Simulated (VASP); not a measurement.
# CdAu (Pm-3m) in VASP: single point with PBEsol

Aim: the single point of CdAu with PBEsol.

All numbers are computed with VASP 6.6.1; they aren't measurements. Logs are shortened: lines on timing, memory, paths and dates and some standing lists are left out, and cuts for length are marked.

**1. The cell of the first run**

Symmetry: Pm-3m, No. 221, cubic system. The conventional cell has a = 3.340 Å, b = 3.340 Å, c = 3.340 Å, α = 90.00°, β = 90.00°, γ = 90.00°. Cd (site symmetry m-3m) has 8 Au at 2.89 Å and 6 Cd at 3.34 Å within 3.8 Å. Within 3.8 Å of Au (site symmetry m-3m) lie 8 Cd at 2.89 Å and 6 Au at 3.34 Å.

**2. Single point, PBEsol**

The input, INCAR:

```
ALGO = Normal
EDIFF = 1E-7
ENCUT = 520
GGA = PS
ISIF = 2
ISMEAR = 0
LASPH = T
LCHARG = F
LREAL = F
LWAVE = F
NBANDS = 18
NELM = 60
PREC = Accurate
SIGMA = 0.15
```

The input, KPOINTS:

```
k-points
0
Gamma
  14 14 14
```

The input, POSCAR:

```
CdAu
1.0
    3.3400000000      0.0000000000      0.0000000000
    0.0000000000      3.3400000000      0.0000000000
    0.0000000000      0.0000000000      3.3400000000
Cd Au
1 1
Direct
    0.5000000000      0.5000000000      0.5000000000
    0.0000000000      0.0000000000      0.0000000000
```

Potentials or basis: VASP PAW PBE potentials, release 64 (Cd, Au).

The run is started by

```console
$ cat potpaw_PBE.64/Cd/POTCAR potpaw_PBE.64/Au/POTCAR > POTCAR
$ mpirun -np 1 vasp_std > vasp.out
```

OUTCAR:

```text
EDIFF = 1E-7
   ENCUT = 520
   GGA = PS
   ISIF = 2
   ISMEAR = 0
   LASPH = T
   LREAL = F
   NELM = 60
   PREC = Accurate

 ion  position               nearest neighbor table
   1  0.500  0.500  0.500-   2 2.89   2 2.89   2 2.89   2 2.89   2 2.89   2 2.89   2 2.89   2 2.89

   2  0.000  0.000  0.000-   1 2.89   1 2.89   1 2.89   1 2.89   1 2.89   1 2.89   1 2.89   1 2.89

  LATTYP: Found a simple cubic cell.
 ALAT       =     3.3400000000

  Lattice vectors:

 A1 = (   3.3400000000,   0.0000000000,   0.0000000000)
 A2 = (   0.0000000000,   3.3400000000,   0.0000000000)
 A3 = (   0.0000000000,   0.0000000000,   3.3400000000)

Analysis of symmetry for initial positions (statically):
=====================================================================
 Subroutine PRICEL returns:
 Original cell was already a primitive cell.

 Routine SETGRP: Setting up the symmetry group for a
 simple cubic supercell.

 Subroutine GETGRP returns: Found 48 space group operations
 (whereof 48 operations were pure point group operations)
 out of a pool of 48 trial point group operations.

The static configuration has the point symmetry O_h .

Analysis of symmetry for dynamics (positions and initial velocities):
=====================================================================
 Subroutine PRICEL returns:
 Original cell was already a primitive cell.

 Routine SETGRP: Setting up the symmetry group for a
 simple cubic supercell.

 Subroutine GETGRP returns: Found 48 space group operations
 (whereof 48 operations were pure point group operations)
 out of a pool of 48 trial point group operations.

The dynamic configuration has the point symmetry O_h .

 Subroutine INISYM returns: Found 48 space group operations
 (whereof 48 operations are pure point group operations),
 and found     1 'primitive' translations

----------------------------------------------------------------------------------------

                                     Primitive cell

  volume of cell :      37.2597

  direct lattice vectors                    reciprocal lattice vectors
     3.340000000  0.000000000  0.000000000     0.299401198  0.000000000  0.000000000
     0.000000000  3.340000000  0.000000000     0.000000000  0.299401198  0.000000000
     0.000000000  0.000000000  3.340000000     0.000000000  0.000000000  0.299401198

  length of vectors
     3.340000000  3.340000000  3.340000000     0.299401198  0.299401198  0.299401198

  position of ions in fractional coordinates (direct lattice)
     0.500000000  0.500000000  0.500000000
     0.000000000  0.000000000  0.000000000

  ion indices of the primitive-cell ions
   primitive index   ion index
                 1           1
                 2           2

----------------------------------------------------------------------------------------

 KPOINTS: k-points

Automatic generation of k-mesh.
 Grid dimensions read from file:
 generate k-points for:   14   14   14

 Generating k-lattice:

  Cartesian coordinates                     Fractional coordinates (reciprocal lattice)
     0.021385800  0.000000000  0.000000000     0.071428571  0.000000000  0.000000000
     0.000000000  0.021385800  0.000000000     0.000000000  0.071428571  0.000000000
     0.000000000  0.000000000  0.021385800     0.000000000  0.000000000  0.071428571

  Length of vectors
     0.021385800  0.021385800  0.021385800

  Shift w.r.t. Gamma in fractional coordinates (k-lattice)
     0.000000000  0.000000000  0.000000000

 Subroutine IBZKPT returns following result:
 ===========================================

 Found    120 irreducible k-points:

 Following reciprocal coordinates:
            Coordinates               Weight
  0.000000  0.000000  0.000000      1.000000
  0.071429  0.000000  0.000000      6.000000
  0.142857  0.000000  0.000000      6.000000
  0.214286  0.000000  0.000000      6.000000
  0.285714  0.000000  0.000000      6.000000
  0.357143  0.000000  0.000000      6.000000
[... 16 lines left out ...]
  0.285714  0.214286  0.000000     24.000000
  0.357143  0.214286  0.000000     24.000000
 [... further k-points ...]
   k-points           NKPTS =    120   k-points in BZ     NKDIM =    120   number of bands    NBANDS=     18
   number of dos      NEDOS =    301   number of ions     NIONS =      2
   total plane-waves  NPLWV =  21952
   dimension x,y,z NGX =    28 NGY =   28 NGZ =   28
   dimension x,y,z NGXF=    56 NGYF=   56 NGZF=   56
   ions per type =               1   1
   NGX,Y,Z   is equivalent  to a cutoff of  13.94, 13.94, 13.94 a.u.
   NGXF,Y,Z  is equivalent  to a cutoff of  27.87, 27.87, 27.87 a.u.
 SYSTEM =  unknown system
   PREC   = accura    normal or accurate (medium, high low for compatibility)
   ISTART =      0    job   : 0-new  1-cont  2-samecut
   ICHARG =      2    charge: 1-file 2-atom 10-const
   ISPIN  =      1    spin polarized calculation?
   LNONCOLLINEAR =      F non collinear calculations
   LSORBIT =      F    spin-orbit coupling
   LASPH  =      T    aspherical Exc in radial PAW
   ENCUT  =  520.0 eV  38.22 Ry    6.18 a.u.   6.21  6.21  6.21*2*pi/ulx,y,z
   NELM   =     60;   NELMIN=  2; NELMDL= -5     # of ELM steps
   EDIFF  = 0.1E-06   stopping-criterion for ELM
   LREAL  =      F    real-space projection
   EDIFFG = 0.1E-05   stopping-criterion for IOM
   NSW    =      0    number of steps for IOM
   IBRION =     -1    ionic relax: 0-MD 1-quasi-New 2-CG
   NFREE  =      0    steps in history (QN), initial steepest desc. (CG)
   ISIF   =      2    stress and relaxation
   ISYM   =      2    0-nonsym 1-usesym 2-fastsym
   POTIM  = 0.5000    time-step for ionic-motion
   TEBEG  =    0.0;   TEEND  =   0.0 temperature during run
   PSTRESS=    0.0 pullay stress
   NELECT =      23.0000    total number of electrons
   NUPDOWN=      -1.0000    fix difference up-down
   EMIN   =  10.00;   EMAX   =-10.00  energy-range for DOS
   EFERMI =   0.00;   METHOD = LEGACY
   ISMEAR =     0;   SIGMA  =   0.15  broadening in eV -4-tet -1-fermi 0-gaus
   EFERMI_NEDOS =   21; number of points for ismear=-14 and -15
   IALGO  =     38    algorithm
   IMIX   =      4    mixing-type and parameters
     AMIX     =   0.40;   BMIX     =  1.00
     AMIX_MAG =   1.60;   BMIX_MAG =  1.00
  volume/ion in A,a.u.               =      18.63       125.72
  Fermi-wavevector in a.u.,A,eV,Ry     =   1.393919  2.634126 26.436271  1.943011
  Thomas-Fermi vector in A             =   2.517519
   LORBIT       =      0    0 simple, 1 ext, 2 COOP (PROOUT), +10 PAW based schemes
   GGA     = PS    functional components
   LHFCALC =     F    Hartree Fock is set to
   AEXX    =    0.0000 exact exchange contribution
   IVDW    =     0    specifies the selected vdW correction
   LEPSILON=     F    determine dielectric tensor
   LRPA    =     F    only Hartree local field effects (RPA)
 non-spin polarized calculation
 Gauss-broadening in eV      SIGMA  =   0.15
  energy-cutoff  :      520.00
  volume of cell :       37.26
 maximum number of plane-waves:      1024
 NGX is ok and might be reduce to    28
   NGX = 13   NGY = 13   NGZ = 13

 number of electron      23.0000002 magnetization

 Free energy of the ion-electron system (eV)
  ---------------------------------------------------
  ext. energy  EPLUGINS =         0.00000000
  ---------------------------------------------------
  free energy    TOTEN  =        -5.46499692 eV

  energy without entropy =       -5.45792457  energy(sigma->0) =       -5.46146075

 E-fermi :   5.9669     XC(G=0): -12.1923

 val. band max:        5.9247426427   @ k =   0.5000   0.4286   0.2857
 cond. band min:       5.9780204680   @ k =   0.2857   0.0714   0.0714
 fundamental gap:      0.0532778253
 Fermi energy:         5.9669306330

 k-point     1 :       0.0000    0.0000    0.0000
  band No.  band energies     occupation
      1      -3.6558      2.00000
      2      -3.3963      2.00000
      3      -3.3963      2.00000
      4      -2.6668      2.00000
      5      -2.6668      2.00000
      6      -2.6668      2.00000
[... 10 lines left out ...]
     17      17.7586      0.00000
     18      22.2432      0.00000

 k-point     2 :       0.0714    0.0000    0.0000
  band No.  band energies     occupation
      1      -3.5741      2.00000
      2      -3.3836      2.00000
      3      -3.3668      2.00000
      4      -2.6725      2.00000
      5      -2.6725      2.00000
      6      -2.6598      2.00000
[... 10 lines left out ...]
     17      18.0971      0.00000
     18      22.0809      0.00000

 k-point     3 :       0.1429    0.0000    0.0000
  band No.  band energies     occupation
      1      -3.3613      2.00000
      2      -3.3474      2.00000
      3      -3.2533      2.00000
      4      -2.6883      2.00000
      5      -2.6883      2.00000
      6      -2.6400      2.00000
[... 10 lines left out ...]
     17      19.1872      0.00000
     18      21.7051      0.00000

 k-point     4 :       0.2143    0.0000    0.0000
  band No.  band energies     occupation
      1      -3.2938      2.00000
      2      -3.2105      2.00000
      3      -2.8861      2.00000
      4      -2.7109      2.00000
      5      -2.7109      2.00000
      6      -2.6110      2.00000
[... 375 lines left out ...]
      4      -2.7971      2.00000
      5      -2.6289      2.00000
      6      -1.9601      2.00000
[... 10 lines left out ...]
     17      20.2856      0.00000
     18      21.1676      0.00000

 k-point    23 :       0.2857    0.2143    0.0000
  band No.  band energies     occupation
      1      -3.1587      2.00000
      2      -3.0943      2.00000
      3      -2.8639      2.00000
      4      -2.8309      2.00000
      5      -2.6566      2.00000
      6      -1.4361      2.00000
[... 10 lines left out ...]
     17      19.6671      0.00000
     18      20.9095      0.00000

 k-point    24 :       0.3571    0.2143    0.0000
  band No.  band energies     occupation
      1      -3.1397      2.00000
      2      -3.1235      2.00000
      3      -2.8545      2.00000
      4      -2.7572      2.00000
      5      -2.6895      2.00000
      6      -0.8258      2.00000
[... 10 lines left out ...]
     17      19.0363      0.00000
     18      19.6029      0.00000

 [... further k-points ...]

------------------------ aborting loop because EDIFF is reached ----------------------------------------

  FORCE on cell =-STRESS in cart. coord.  units (eV):
  Direction    XX          YY          ZZ          XY          YZ          ZX
  --------------------------------------------------------------------------------------
  -------------------------------------------------------------------------------------
  Total       -0.4132798     -0.4132798     -0.4132798     -0.0000000     -0.0000000     -0.0000000
  in kB      -17.7711421    -17.7711421    -17.7711421     -0.0000000     -0.0000000     -0.0000000
  external PRESSURE =     -17.7711421 kB  Pullay stress =       0.0000000 kB

 VOLUME and BASIS-vectors are now :
 -----------------------------------------------------------------------------
  energy-cutoff  :      520.00
  volume of cell :       37.26
      direct lattice vectors                 reciprocal lattice vectors
     3.340000000  0.000000000  0.000000000     0.299401198  0.000000000  0.000000000
     0.000000000  3.340000000  0.000000000     0.000000000  0.299401198  0.000000000
     0.000000000  0.000000000  3.340000000     0.000000000  0.000000000  0.299401198

 POSITION                                       TOTAL-FORCE (eV/Angst)
 -----------------------------------------------------------------------------------
      1.67000      1.67000      1.67000         0.000000      0.000000      0.000000
      0.00000      0.00000      0.00000         0.000000      0.000000      0.000000
 -----------------------------------------------------------------------------------
    total drift:                                0.000000      0.000000      0.000000

  FREE ENERGIE OF THE ION-ELECTRON SYSTEM (eV)
  ---------------------------------------------------
  free  energy   TOTEN  =        -5.4649969206 eV

  energy  without entropy=       -5.4579245701  energy(sigma->0) =       -5.46146075
```

Wall time 79 s (1 thread of AMD EPYC 7R13 (Zen 3), shared host); peak memory 0.19 GiB.

What came out:

- Free energy: -5.4650 eV
- Pressure: -1.8 GPa
- Band gap on the k mesh: zero (an odd number of electrons rules out a gap without spin polarisation)

Levels at points of the mesh, in eV from the Fermi level:
```tsv
k point	band 7	band 8	band 9	band 10	band 11	band 12	band 13	band 14	band 15	band 16
(0.00, 0.00, 0.00)	-4.89	-4.89	-3.60	-3.60	-3.60	4.79	4.79	4.79	8.05	11.79
(0.50, 0.00, 0.00)	-5.20	-4.81	-4.55	-4.55	-3.81	-2.60	10.48	10.48	10.82	11.00
(0.50, 0.50, 0.00)	-4.57	-3.78	-3.78	-3.20	-1.63	-1.63	0.41	2.37	10.92	11.47
(0.50, 0.50, 0.50)	-5.67	-5.67	-3.16	-3.16	1.92	2.19	3.92	3.92	3.92	5.32
```

Caveat: the PAW data sets were made with another functional, which shifts forces and pressure a little; spin-orbit coupling is left out, which moves the levels of the heavy elements.
